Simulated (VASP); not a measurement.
# Ga15P17 (a cell with a defect) in VASP: further runs

Ga15P17 (a cell with a defect) is run at these levels: PBE; tasks: single point.

Everything below comes from runs of VASP 6.6.1. Logs are shortened: lines on timing, memory, paths and dates and some standing lists are left out, and cuts for length are marked.

### 1 The cell of the first run

The cell holds a defect, 32 atoms: a = 9.442 Å, b = 9.442 Å, c = 9.442 Å, α = 109.47°, β = 109.47°, γ = 109.47°.

### 2 Single point, PBE

Input file INCAR:

```
PREC = Accurate ; ENCUT = 400
EDIFF = 1E-6 ; ISMEAR = 0
SIGMA = 0.01 ; LREAL = Auto
LASPH = T ; NELM = 120
ALGO = Normal ; ISIF = 2
LWAVE = F ; LCHARG = F
GGA = PE ; NBANDS = 162
GGA_COMPAT = F
```

Input file KPOINTS:

```
Automatic mesh
0
Gamma
  1 1 1
  0.25 0.25 0.25
```

Input file POSCAR:

```
Ga15P17
1.0
   -5.4516250000      5.4516250000     -5.4516250000
    5.4516250000      5.4516250000      5.4516250000
    5.4516250000     -5.4516250000     -5.4516250000
Ga P
15 17
Direct
    0.0000000000      0.0000000000      0.0000000000
    0.0000000000      0.2500000000      0.7500000000
    0.0000000000      0.5000000000      0.5000000000
    0.0000000000      0.7500000000      0.2500000000
    0.2500000000      0.0000000000      0.7500000000
    0.2500000000      0.2500000000      0.5000000000
    0.2500000000      0.7500000000      0.0000000000
    0.5000000000      0.0000000000      0.5000000000
    0.5000000000      0.2500000000      0.2500000000
    0.5000000000      0.5000000000      0.0000000000
    0.5000000000      0.7500000000      0.7500000000
    0.7500000000      0.0000000000      0.2500000000
    0.7500000000      0.2500000000      0.0000000000
    0.7500000000      0.5000000000      0.7500000000
    0.7500000000      0.7500000000      0.5000000000
    0.2500000000      0.5000000000      0.2500000000
    0.0000000000      0.0000000000      0.7500000000
    0.0000000000      0.2500000000      0.5000000000
    0.0000000000      0.5000000000      0.2500000000
    0.0000000000      0.7500000000      0.0000000000
    0.2500000000      0.0000000000      0.5000000000
    0.2500000000      0.2500000000      0.2500000000
    0.2500000000      0.5000000000      0.0000000000
    0.2500000000      0.7500000000      0.7500000000
    0.5000000000      0.0000000000      0.2500000000
    0.5000000000      0.2500000000      0.0000000000
    0.5000000000      0.5000000000      0.7500000000
    0.5000000000      0.7500000000      0.5000000000
    0.7500000000      0.0000000000      0.0000000000
    0.7500000000      0.2500000000      0.7500000000
    0.7500000000      0.5000000000      0.5000000000
    0.7500000000      0.7500000000      0.2500000000
```

Potentials or basis: VASP PAW PBE potentials, release 64 (Ga_d, P).

Launch:

```console
$ cat potpaw_PBE.64/Ga_d/POTCAR potpaw_PBE.64/P/POTCAR > POTCAR
$ mpirun -np 1 vasp_std > vasp.out
```

OUTCAR:

```text
PREC = Accurate
   ENCUT = 400
   EDIFF = 1E-6
   ISMEAR = 0
   LREAL = Auto
   LASPH = T
   NELM = 120
   ISIF = 2
   GGA = PE

 ion  position               nearest neighbor table
   1  0.000  0.000  0.000-  17 2.36  20 2.36  22 2.36  29 2.36
   2  0.000  0.250  0.750-  17 2.36  18 2.36  23 2.36  30 2.36
   3  0.000  0.500  0.500-  18 2.36  19 2.36  24 2.36  31 2.36
   4  0.000  0.750  0.250-  19 2.36  20 2.36  21 2.36  32 2.36
   5  0.250  0.000  0.750-  17 2.36  21 2.36  24 2.36  26 2.36
   6  0.250  0.250  0.500-  18 2.36  21 2.36  22 2.36  27 2.36
[... 24 lines left out ...]
  31  0.750  0.500  0.500-   3 2.36   9 2.36  14 2.36  15 2.36
  32  0.750  0.750  0.250-   4 2.36  10 2.36  12 2.36  15 2.36

  LATTYP: Found a body centered cubic cell.
 ALAT       =    10.9032500000

  Lattice vectors:

 A1 = (  -5.4516250000,   5.4516250000,  -5.4516250000)
 A2 = (   5.4516250000,   5.4516250000,   5.4516250000)
 A3 = (   5.4516250000,  -5.4516250000,  -5.4516250000)

Analysis of symmetry for initial positions (statically):
=====================================================================
 Subroutine PRICEL returns:
 Original cell was already a primitive cell.

 Routine SETGRP: Setting up the symmetry group for a
 body centered cubic supercell.

 Subroutine GETGRP returns: Found 24 space group operations
 (whereof  2 operations were pure point group operations)
 out of a pool of 48 trial point group operations.

The static configuration has the point symmetry C_1h.
 The point group associated with its full space group is T_d .

Analysis of symmetry for dynamics (positions and initial velocities):
=====================================================================
 Subroutine PRICEL returns:
 Original cell was already a primitive cell.

 Routine SETGRP: Setting up the symmetry group for a
 body centered cubic supercell.

 Subroutine GETGRP returns: Found 24 space group operations
 (whereof  2 operations were pure point group operations)
 out of a pool of 48 trial point group operations.

The dynamic configuration has the point symmetry C_1h.
 The point group associated with its full space group is T_d .

 Subroutine INISYM returns: Found 24 space group operations
 (whereof  2 operations are pure point group operations),
 and found     1 'primitive' translations

----------------------------------------------------------------------------------------

                                     Primitive cell

  volume of cell :     648.0939
[... 126 lines left out ...]
   LREAL  =      T    real-space projection
   EDIFFG = 0.1E-04   stopping-criterion for IOM
   NSW    =      0    number of steps for IOM
[... 5 lines left out ...]
   TEBEG  =    0.0;   TEEND  =   0.0 temperature during run
   PSTRESS=    0.0 pullay stress
   NELECT =     280.0000    total number of electrons
   NUPDOWN=      -1.0000    fix difference up-down
   EMIN   =  10.00;   EMAX   =-10.00  energy-range for DOS
   EFERMI =   0.00;   METHOD = LEGACY
   ISMEAR =     0;   SIGMA  =   0.01  broadening in eV -4-tet -1-fermi 0-gaus
   EFERMI_NEDOS =   21; number of points for ismear=-14 and -15
   IALGO  =     38    algorithm
   IMIX   =      4    mixing-type and parameters
     AMIX     =   0.40;   BMIX     =  1.00
     AMIX_MAG =   1.60;   BMIX_MAG =  1.00
  volume/ion in A,a.u.               =      20.25       136.67
  Fermi-wavevector in a.u.,A,eV,Ry     =   1.237604  2.338732 20.839533  1.531662
  Thomas-Fermi vector in A             =   2.372164
   LORBIT       =      0    0 simple, 1 ext, 2 COOP (PROOUT), +10 PAW based schemes
   GGA     = PE    functional components
   LHFCALC =     F    Hartree Fock is set to
   AEXX    =    0.0000 exact exchange contribution
   IVDW    =     0    specifies the selected vdW correction
   LEPSILON=     F    determine dielectric tensor
   LRPA    =     F    only Hartree local field effects (RPA)
 non-spin polarized calculation
 Gauss-broadening in eV      SIGMA  =   0.01
  energy-cutoff  :      400.00
  volume of cell :      648.09
 maximum number of plane-waves:     11800
 NGX is ok and might be reduce to    64
   NGX = 31   NGY = 31   NGZ = 31

 number of electron     280.0000352 magnetization

 Free energy of the ion-electron system (eV)
  ---------------------------------------------------
  ext. energy  EPLUGINS =         0.00000000
  ---------------------------------------------------
  free energy    TOTEN  =      -143.89806479 eV

  energy without entropy =     -143.89806479  energy(sigma->0) =     -143.89806479

 E-fermi :   5.6143     XC(G=0):  -9.7991

 val. band max:        5.5098324410   @ k =   0.2500   0.2500   0.2500
 cond. band min:       6.4176442921   @ k =   0.2500   0.2500   0.2500
 fundamental gap:      0.9078118511
 Fermi energy:         5.6143082171

 k-point     1 :       0.2500    0.2500    0.2500
  band No.  band energies     occupation
      1      -9.9634      2.00000
      2      -9.9435      2.00000
      3      -9.9435      2.00000
      4      -9.9435      2.00000
      5      -9.9389      2.00000
      6      -9.9389      2.00000
[... 144 lines left out ...]
    151       7.1701      0.00000
    152       7.1701      0.00000
 [bands above 152 left out]

------------------------ aborting loop because EDIFF is reached ----------------------------------------

  FORCE on cell =-STRESS in cart. coord.  units (eV):
  Direction    XX          YY          ZZ          XY          YZ          ZX
  --------------------------------------------------------------------------------------
  -------------------------------------------------------------------------------------
  Total       12.0638385     12.0638385     12.0638385      0.0000000      0.0000000     -0.0000000
  in kB       29.8234708     29.8234708     29.8234708      0.0000000      0.0000000     -0.0000000
  external PRESSURE =      29.8234708 kB  Pullay stress =       0.0000000 kB

 VOLUME and BASIS-vectors are now :
 -----------------------------------------------------------------------------
  energy-cutoff  :      400.00
  volume of cell :      648.09
      direct lattice vectors                 reciprocal lattice vectors
    -5.451625000  5.451625000 -5.451625000     0.000000000  0.091715773 -0.091715773
     5.451625000  5.451625000  5.451625000     0.091715773  0.091715773  0.000000000
     5.451625000 -5.451625000 -5.451625000     0.091715773  0.000000000 -0.091715773

 POSITION                                       TOTAL-FORCE (eV/Angst)
 -----------------------------------------------------------------------------------
      0.00000      0.00000      0.00000         0.000317      0.000317      0.057840
      5.45162     -2.72581     -2.72581         0.000317     -0.057840     -0.000317
      5.45162      0.00000      0.00000        -0.000317      0.000317     -0.057840
      5.45162      2.72581      2.72581        -0.000317      0.057840     -0.000317
      2.72581     -2.72581     -5.45162         0.000000     -0.000000      0.000000
      2.72581      0.00000     -2.72581         0.057840      0.000317      0.000317
[... 24 lines left out ...]
      1.36291      4.08872     -4.08872         0.076113     -0.076113      0.066076
      1.36291      6.81453     -1.36291         0.076113     -0.066076      0.076113
 -----------------------------------------------------------------------------------
    total drift:                               -0.000097     -0.000102      0.000097

  FREE ENERGIE OF THE ION-ELECTRON SYSTEM (eV)
  ---------------------------------------------------
  free  energy   TOTEN  =      -143.8980647939 eV

  energy  without entropy=     -143.8980647939  energy(sigma->0) =     -143.89806479
```

OSZICAR:

```text
N       E                     dE             d eps       ncg     rms          rms(c)
DAV:   1     0.324771569413E+04    0.32477E+04   -0.96472E+04   340   0.217E+03
DAV:   2     0.571669470023E+03   -0.26760E+04   -0.26060E+04   348   0.638E+02
DAV:   3    -0.738564880608E+02   -0.64553E+03   -0.61120E+03   392   0.214E+02
DAV:   4    -0.145028543966E+03   -0.71172E+02   -0.69732E+02   408   0.677E+01
DAV:   5    -0.148275731744E+03   -0.32472E+01   -0.32287E+01   456   0.163E+01    0.188E+01
DAV:   6    -0.144278710238E+03    0.39970E+01   -0.93954E+00   488   0.160E+01    0.118E+01
DAV:   7    -0.143897566357E+03    0.38114E+00   -0.51380E+00   360   0.496E+00    0.397E+00
DAV:   8    -0.143877486353E+03    0.20080E-01   -0.74573E-01   360   0.689E+00    0.117E+00
DAV:   9    -0.143895654758E+03   -0.18168E-01   -0.20666E-01   424   0.298E+00    0.506E-01
DAV:  10    -0.143894607843E+03    0.10469E-02   -0.24912E-02   424   0.156E+00    0.209E-01
DAV:  11    -0.143897820901E+03   -0.32131E-02   -0.19713E-02   392   0.573E-01    0.107E-01
DAV:  12    -0.143897903022E+03   -0.82121E-04   -0.23752E-03   424   0.604E-01    0.469E-02
DAV:  13    -0.143898033856E+03   -0.13083E-03   -0.91560E-04   416   0.150E-01    0.178E-02
DAV:  14    -0.143898056659E+03   -0.22803E-04   -0.24189E-04   376   0.106E-01    0.117E-02
DAV:  15    -0.143898061834E+03   -0.51749E-05   -0.31920E-05   344   0.683E-02    0.542E-03
DAV:  16    -0.143898064732E+03   -0.28984E-05   -0.27625E-05   456   0.258E-02    0.274E-03
DAV:  17    -0.143898064794E+03   -0.61642E-07   -0.98429E-07   192   0.993E-03
   1 F= -.14389806E+03 E0= -.14389806E+03  d E =-.222519E-49
```

stdout:

```text
POSCAR found type information on POSCAR GaP
 POSCAR found :  2 types and      32 ions
 scaLAPACK will be used
 LDA part: xc-table for (Slater+PW92), standard interpolation
 POSCAR, INCAR and KPOINTS ok, starting setup
 FFT: planning ... GRIDC
 FFT: planning ... GRID_SOFT
 FFT: planning ... GRID
 WAVECAR not read
 entering main loop
```

Wall time 4.9 min (1 thread of Intel Xeon 8481C, shared host); peak memory 0.54 GiB.

Results:

```yaml
Free_energy: -143.8981 eV
Pressure: 3.0 GPa
Largest_force: 0.182 eV/Å
Band_gap_on_the_k_mesh: 0.91 eV
```

Forces on the atoms (eV/Å):
```
Ga   0.000  0.000  0.058
Ga   0.000 -0.058  0.000
Ga   0.000  0.000 -0.058
Ga   0.000  0.058  0.000
Ga   0.000  0.000  0.000
Ga   0.058  0.000  0.000
Ga   0.058  0.000  0.000
Ga   0.000  0.000  0.058
Ga   0.000  0.058  0.000
Ga   0.000  0.000 -0.058
Ga   0.000 -0.058  0.000
Ga   0.000  0.000  0.000
Ga  -0.058  0.000  0.000
Ga   0.000  0.000  0.000
Ga  -0.058  0.000  0.000
P    0.000  0.000  0.000
P    0.066  0.076 -0.076
P   -0.076  0.066  0.076
P    0.105 -0.105  0.105
P   -0.076 -0.076 -0.066
P   -0.066 -0.076 -0.076
P   -0.105 -0.105 -0.105
P   -0.105  0.105  0.105
P   -0.066  0.076  0.076
P   -0.076 -0.066 -0.076
P    0.066 -0.076  0.076
P   -0.076  0.076  0.066
P    0.105  0.105 -0.105
P    0.076  0.066 -0.076
P    0.076  0.076 -0.066
P    0.076 -0.076  0.066
P    0.076 -0.066  0.076
```

Caveat: the k points lie up to 0.81 Å⁻¹ apart, too coarse for converged energies, forces and pressures.

### 3 Single point, PBE

Input file INCAR:

```
SYSTEM = Ga15P17
PREC = Accurate ; ENCUT = 400
EDIFF = 1E-6 ; ISMEAR = 0
SIGMA = 0.01 ; LREAL = Auto
LASPH = .True. ; NELM = 120
ALGO = Normal ; ISIF = 2
LWAVE = .False. ; LCHARG = .False.
GGA = PE ; NBANDS = 162
NELECT = 278.0 ; GGA_COMPAT = .False.
```

KPOINTS is that of step 2.

POSCAR is that of step 2.

Potentials or basis: VASP PAW PBE potentials, release 64 (Ga_d, P).

Launch:

```console
$ cat potpaw_PBE.64/Ga_d/POTCAR potpaw_PBE.64/P/POTCAR > POTCAR
$ mpirun -np 1 vasp_std > vasp.out
```

Run time: 4.2 min. Hardware: 1 thread of Intel Xeon 8481C, shared host; peak memory 0.55 GiB.

It converged, with:

```
Free energy   : -154.6015 eV
Largest force : 1.224 eV/Å
```

Forces on the atoms (eV/Å):
```
Ga  -0.224 -0.224  0.495
Ga  -0.224 -0.495  0.224
Ga   0.224 -0.224 -0.495
Ga   0.224  0.495  0.224
Ga   0.000  0.000  0.000
Ga   0.495 -0.224 -0.224
Ga   0.495  0.224  0.224
Ga   0.224  0.224  0.495
Ga  -0.224  0.495 -0.224
Ga  -0.224  0.224 -0.495
Ga   0.224 -0.495 -0.224
Ga   0.000  0.000  0.000
Ga  -0.495 -0.224  0.224
Ga   0.000  0.000  0.000
Ga  -0.495  0.224 -0.224
P    0.000  0.000  0.000
P    0.197 -0.048  0.048
P    0.048  0.197 -0.048
P   -0.706  0.706 -0.706
P    0.048  0.048 -0.197
P   -0.197  0.048  0.048
P    0.706  0.706  0.706
P    0.706 -0.706 -0.706
P   -0.197 -0.048 -0.048
P    0.048 -0.197  0.048
P    0.197  0.048 -0.048
P    0.048 -0.048  0.197
P   -0.706 -0.706  0.706
P   -0.048  0.197  0.048
P   -0.048 -0.048 -0.197
P   -0.048  0.048  0.197
P   -0.048 -0.197 -0.048
```

Levels at points of the mesh, in eV from the Fermi level:
```
           k point  band 135  band 136  band 137  band 138  band 139  band 140  band 141  band 142  band 143  band 144
(0.25, 0.25, 0.25)     -0.11     -0.11     -0.10     -0.10     -0.10      0.93      1.91      1.91      1.91      2.74
```

Caveat: the k points lie up to 0.81 Å⁻¹ apart, too coarse for converged energies, forces and pressures; the cell carries a net charge on a neutralising background, which shifts energy and pressure; the cell is charged against a uniform background, so pressure and absolute levels hang on convention.
